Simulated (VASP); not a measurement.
# Si in VASP: settings compared, part 2 of 2

VASP 6.6.1. The steps go on from the part before.

### 3 Single point, r2SCAN (functional r2SCAN, strained)

POSCAR

```
Si
1.0
    2.7347984816      0.0000000000      0.0000000000
   -1.3673992409      2.3684049593      0.0000000000
    0.0000000000      0.0000000000      2.5738874414
Si
1
Direct
    0.0000000000      0.0000000000      0.0000000000
```

INCAR.step1

```
PREC     = Accurate       # precision mode
ENCUT    = 520            # plane-wave cutoff, eV
ISMEAR   = 0              # smearing method
SIGMA    = 0.1            # smearing width, eV
LREAL    = False          # projectors in reciprocal space
LASPH    = True           # aspherical terms in the spheres
NELM     = 80             # most SCF steps
NBANDS   = 8              # bands
GGA      = PE             # functional
ALGO     = Normal         # electronic algorithm
EDIFF    = 1E-4           # SCF threshold, eV
LWAVE    = True           # write WAVECAR
LCHARG   = False          # write CHGCAR
```

INCAR.step2

```
PREC     = Accurate       # precision mode
ENCUT    = 520            # plane-wave cutoff, eV
EDIFF    = 1E-6           # SCF threshold, eV
ISMEAR   = 0              # smearing method
SIGMA    = 0.1            # smearing width, eV
LREAL    = False          # projectors in reciprocal space
LASPH    = True           # aspherical terms in the spheres
NELM     = 80             # most SCF steps
ALGO     = Normal         # electronic algorithm
ISIF     = 2              # what is computed and relaxed
LWAVE    = False          # write WAVECAR
LCHARG   = True           # write CHGCAR
METAGGA  = R2SCAN         # meta-GGA
LMIXTAU  = True         
LELF     = True           # ELF
LVHAR    = True         
NBANDS   = 8              # bands
ISTART   = 1
```

KPOINTS

```
Automatic mesh
0
Gamma
  18 18 16
```

Potentials or basis: VASP PAW PBE potentials, release 64 (Si).

On the command line:

```
cat potpaw_PBE.64/Si/POTCAR > POTCAR
cp INCAR.step1 INCAR
mpirun -np 1 vasp_std > vasp.out
cp INCAR.step2 INCAR
mpirun -np 1 vasp_std > vasp.out
```

OUTCAR:

```text
PREC = Accurate
   ENCUT = 520
   EDIFF = 1E-6
   ISMEAR = 0
   LREAL = False
   LASPH = True
   NELM = 80
   ISIF = 2
   METAGGA = R2SCAN
   ISTART = 1

 ion  position               nearest neighbor table
   1  0.000  0.000  0.000-

  LATTYP: Found a hexagonal cell.
 ALAT       =     2.7347984816
 C/A-ratio  =     0.9411616464

  Lattice vectors:

 A1 = (   2.7347984816,   0.0000000000,   0.0000000000)
 A2 = (  -1.3673992409,   2.3684049593,   0.0000000000)
 A3 = (   0.0000000000,   0.0000000000,   2.5738874414)

Analysis of symmetry for initial positions (statically):
=====================================================================
 Subroutine PRICEL returns:
 Original cell was already a primitive cell.

 Routine SETGRP: Setting up the symmetry group for a
 hexagonal supercell.

 Subroutine GETGRP returns: Found 24 space group operations
 (whereof 24 operations were pure point group operations)
 out of a pool of 24 trial point group operations.

The static configuration has the point symmetry D_6h.

Analysis of symmetry for dynamics (positions and initial velocities):
=====================================================================
 Subroutine PRICEL returns:
 Original cell was already a primitive cell.

 Routine SETGRP: Setting up the symmetry group for a
 hexagonal supercell.

 Subroutine GETGRP returns: Found 24 space group operations
 (whereof 24 operations were pure point group operations)
 out of a pool of 24 trial point group operations.

The dynamic configuration has the point symmetry D_6h.

 Subroutine INISYM returns: Found 24 space group operations
 (whereof 24 operations are pure point group operations),
 and found     1 'primitive' translations

----------------------------------------------------------------------------------------

                                     Primitive cell

  volume of cell :      16.6714
[... 107 lines left out ...]
     AMIX_MAG =   1.60;   BMIX_MAG =  1.00
  volume/ion in A,a.u.               =      16.67       112.50
  Fermi-wavevector in a.u.,A,eV,Ry     =   1.017274  1.922369 14.079936  1.034846
  Thomas-Fermi vector in A             =   2.150665
   LORBIT       =      0    0 simple, 1 ext, 2 COOP (PROOUT), +10 PAW based schemes
   METAGGA = R2SCAN    functional components
   LHFCALC =     F    Hartree Fock is set to
   AEXX    =    0.0000 exact exchange contribution
   IVDW    =     0    specifies the selected vdW correction
   LEPSILON=     F    determine dielectric tensor
   LRPA    =     F    only Hartree local field effects (RPA)
 non-spin polarized calculation
 Gauss-broadening in eV      SIGMA  =   0.10
  energy-cutoff  :      520.00
  volume of cell :       16.67
 maximum number of plane-waves:       466
   NGX = 11   NGY = 11   NGZ =  9

 number of electron       4.0000000 magnetization

 Free energy of the ion-electron system (eV)
  ---------------------------------------------------
  ext. energy  EPLUGINS =         0.00000000
  ---------------------------------------------------
  free energy    TOTEN  =        -8.26997547 eV

  energy without entropy =       -8.26809640  energy(sigma->0) =       -8.26903594

 E-fermi :   8.1708     XC(G=0): -11.1117

 val. band max:        8.1516750029   @ k =   0.2778   0.2222   0.2500
 cond. band min:       8.1765334971   @ k =   0.2778   0.0000   0.2500
 fundamental gap:      0.0248584942
 Fermi energy:         8.1707643424

 k-point     1 :       0.0000    0.0000    0.0000
  band No.  band energies     occupation
      1      -5.6503      2.00000
      2      15.6693      0.00000
      3      15.8984      0.00000
      4      17.8002      0.00000
      5      17.8003      0.00000
      6      20.6351      0.00000
      7      20.6351      0.00000
      8      26.0900      0.00000
[... 243 lines left out ...]
 k-point    24 :       0.3889    0.1111    0.0000
  band No.  band energies     occupation
      1      -0.2000      2.00000
      2       2.9961      2.00000
      3      10.0695      0.00000
      4      18.1831      0.00000
      5      19.8929      0.00000
      6      24.0554      0.00000
      7      24.4767      0.00000
      8      28.1531      0.00000

 [... further k-points ...]

------------------------ aborting loop because EDIFF is reached ----------------------------------------

  FORCE on cell =-STRESS in cart. coord.  units (eV):
  Direction    XX          YY          ZZ          XY          YZ          ZX
  --------------------------------------------------------------------------------------
  -------------------------------------------------------------------------------------
  Total       -0.9775325     -0.9775325     -1.0556942      0.0000000      0.0000000      0.0000000
  in kB      -93.9444093    -93.9444093   -101.4560291      0.0000000      0.0000000      0.0000000
  external PRESSURE =     -96.4482826 kB  Pullay stress =       0.0000000 kB

 VOLUME and BASIS-vectors are now :
 -----------------------------------------------------------------------------
  energy-cutoff  :      520.00
  volume of cell :       16.67
      direct lattice vectors                 reciprocal lattice vectors
     2.734798482  0.000000000  0.000000000     0.365657655  0.211112546  0.000000000
    -1.367399241  2.368404959  0.000000000     0.000000000  0.422225091  0.000000000
     0.000000000  0.000000000  2.573887441     0.000000000  0.000000000  0.388517378

 POSITION                                       TOTAL-FORCE (eV/Angst)
 -----------------------------------------------------------------------------------
      0.00000      0.00000      0.00000         0.000000      0.000000      0.000000
 -----------------------------------------------------------------------------------
    total drift:                               -0.000000     -0.000000      0.000000

  FREE ENERGIE OF THE ION-ELECTRON SYSTEM (eV)
  ---------------------------------------------------
  free  energy   TOTEN  =        -8.2699754744 eV

  energy  without entropy=       -8.2680963978  energy(sigma->0) =       -8.26903594
```

OUTCAR.step1:

```text
PREC = Accurate
   ENCUT = 520
   ISMEAR = 0
   LREAL = False
   LASPH = True
   NELM = 80
[... 479 lines left out ...]

 POSITION                                       TOTAL-FORCE (eV/Angst)
 -----------------------------------------------------------------------------------
      0.00000      0.00000      0.00000        -0.000000      0.000000      0.000000
 -----------------------------------------------------------------------------------
    total drift:                               -0.000000     -0.000000      0.000000

  FREE ENERGIE OF THE ION-ELECTRON SYSTEM (eV)
  ---------------------------------------------------
  free  energy   TOTEN  =        -5.0715539673 eV

  energy  without entropy=       -5.0693584036  energy(sigma->0) =       -5.07045619
```

It took 2.3 min on 1 thread of Intel Xeon Platinum 8259CL at 2.50GHz (Skylake/Cascade Lake), shared host; peak memory 0.14 GiB.

Results:

```
Free energy            : -8.2700 eV
Pressure               : -9.6 GPa
Band gap on the k mesh : zero (band 2 reaches 15.67 eV, above the bottom of band 3 at 3.92 eV)
```

Levels at points of the mesh, in eV from the Fermi level:
| k point | band 1 | band 2 | band 3 | band 4 | band 5 |
| --- | --- | --- | --- | --- | --- |
| (0.00, 0.00, 0.00) | -13.82 | 7.50 | 7.73 | 9.63 | 9.63 |
| (0.50, 0.00, 0.00) | -7.73 | -6.44 | 4.85 | 6.73 | 11.94 |
| (0.00, 0.00, 0.50) | -9.32 | -6.74 | 12.93 | 12.93 | 15.05 |
| (0.50, 0.00, 0.50) | -2.94 | -2.38 | -2.13 | 2.25 | 8.20 |

Caveat: the cell differs from its parent crystal (functional r2SCAN, strained); the PAW data sets were made with another functional, which shifts forces and pressure a little.

### 4 Single point, PBE (the cell strained at random)

INCAR

```
ALGO = Normal
EDIFF = 1E-6
ENCUT = 520
GGA = PE
ISIF = 2
ISMEAR = 0
LASPH = T
LCHARG = F
LREAL = F
LWAVE = F
NBANDS = 8
NELM = 80
PREC = Accurate
SIGMA = 0.1
```

KPOINTS

```
k-points
0
Gamma
  16 16 14
```

POSCAR

```
Si
1.0
    2.7914022064     -0.0231393931      0.0275681104
   -1.4157404055      2.3481341791     -0.0010297088
    0.0259460482      0.0138609117      2.4930650080
Si
1
Direct
    0.0000000000      0.0000000000      0.0000000000
```

On the command line:

```
cat potpaw_PBE.64/Si/POTCAR > POTCAR
mpirun -np 1 vasp_std > vasp.out
```

Run time: 2.4 min. Hardware: 1 thread of Intel Xeon Platinum 8259CL at 2.50GHz (Skylake/Cascade Lake), shared host; peak memory 0.29 GiB.

Results (log left out):

```
Free energy            : -5.0876 eV
Pressure               : -6.2 GPa
Band gap on the k mesh : zero (band 2 reaches 16.12 eV, above the bottom of band 3 at 4.81 eV)
```

Stress tensor (GPa, compression positive):
```
-7.93  0.40 -1.50
 0.40 -7.55 -0.94
-1.50 -0.94 -3.13
```

Levels at points of the mesh, in eV from the Fermi level:
| k point | band 1 | band 2 | band 3 | band 4 | band 5 |
| --- | --- | --- | --- | --- | --- |
| (0.00, 0.00, 0.00) | -13.20 | 7.76 | 8.33 | 8.43 | 9.09 |
| (0.50, 0.00, 0.00) | -7.60 | -6.16 | 4.40 | 6.25 | 12.37 |
| (0.00, 0.50, 0.00) | -7.29 | -6.06 | 3.74 | 5.79 | 12.63 |
| (0.50, 0.50, 0.00) | -7.87 | -6.23 | 4.94 | 6.61 | 12.21 |
| (0.00, 0.00, 0.50) | -8.36 | -6.46 | 11.83 | 12.53 | 13.83 |
| (0.50, 0.00, 0.50) | -2.47 | -2.02 | -1.97 | 1.95 | 7.98 |
| (0.00, 0.50, 0.50) | -2.27 | -1.87 | -1.62 | 2.05 | 7.29 |
| (0.50, 0.50, 0.50) | -2.47 | -2.31 | -2.23 | 1.85 | 8.49 |

Caveat: the cell differs from its parent crystal (the cell strained at random).

### 5 Single point, PBE (strained)

INCAR

```
  PREC = Accurate
  ENCUT = 520
  EDIFF = 1E-6
  ISMEAR = 0
  SIGMA = 0.1
  LREAL = False
  LASPH = True
  NELM = 100
  ALGO = Normal
  ISIF = 2
  LWAVE = False
  LCHARG = False
  GGA = PE
  NBANDS = 8
```

KPOINTS

```
Automatic mesh
0
Gamma
  15 15 14
```

POSCAR

```
Si
1.0
    2.6990804831      0.0000000000      0.0000000000
   -1.3495402416      2.3374722652      0.0000000000
    0.0000000000      0.0000000000      2.4662803994
Si
1
Direct
    0.0000000000      0.0000000000      0.0000000000
```

On the command line:

```
cat potpaw_PBE.64/Si/POTCAR > POTCAR
mpirun -np 1 vasp_std > vasp.out
```

Run time: 13 s. Hardware: 1 thread of Intel Xeon Platinum 8375C at 2.90GHz (Ice Lake), shared host; peak memory 0.13 GiB.

The run converged. Its results:

* Free energy: -5.1171 eV
* Pressure: -2.9 GPa
* Band gap on the k mesh: zero (band 2 reaches 16.65 eV, above the bottom of band 3 at 4.58 eV)

Stress tensor (GPa, compression positive):
```
-4.28  0.00  0.00
 0.00 -4.28  0.00
 0.00  0.00  0.00
```

Levels at points of the mesh, in eV from the Fermi level:
| k point | band 1 | band 2 | band 3 | band 4 | band 5 |
| --- | --- | --- | --- | --- | --- |
| (0.00, 0.00, 0.00) | -13.55 | 7.78 | 8.56 | 9.28 | 9.28 |
| (0.00, 0.00, 0.50) | -8.57 | -6.72 | 12.91 | 12.91 | 14.72 |

Caveat: the cell differs from its parent crystal (strained).

### 6 Summary

```csv
level,cell,k mesh,gap on the mesh (eV),pressure (GPa)
r2SCAN,"a = 2.652, b = 2.652, c = 2.496 Å, angles 90.0, 90.0, 120.0°, 1 atom",18 × 18 × 16,none,-1.9
r2SCAN,"a = 2.735, b = 2.735, c = 2.574 Å, angles 90.0, 90.0, 120.0°, 1 atom",18 × 18 × 16,none,-9.6
PBE,"a = 2.792, b = 2.742, c = 2.493 Å, angles 90.1, 88.8, 121.6°, 1 atom",16 × 16 × 14,none,-6.2
PBE,"a = 2.699, b = 2.699, c = 2.466 Å, angles 90.0, 90.0, 120.0°, 1 atom",15 × 15 × 14,none,-2.9
```

Alike in all rows: task single point; potentials or basis VASP PAW PBE potentials, release 64 (Si); no spin polarisation; cutoff (eV) 520; smearing gaussian 0.1 eV.

Caveats: the PAW data sets were made with another functional, which shifts forces and pressure a little (some runs).

Absolute energies hang on the potentials; compare differences alone.
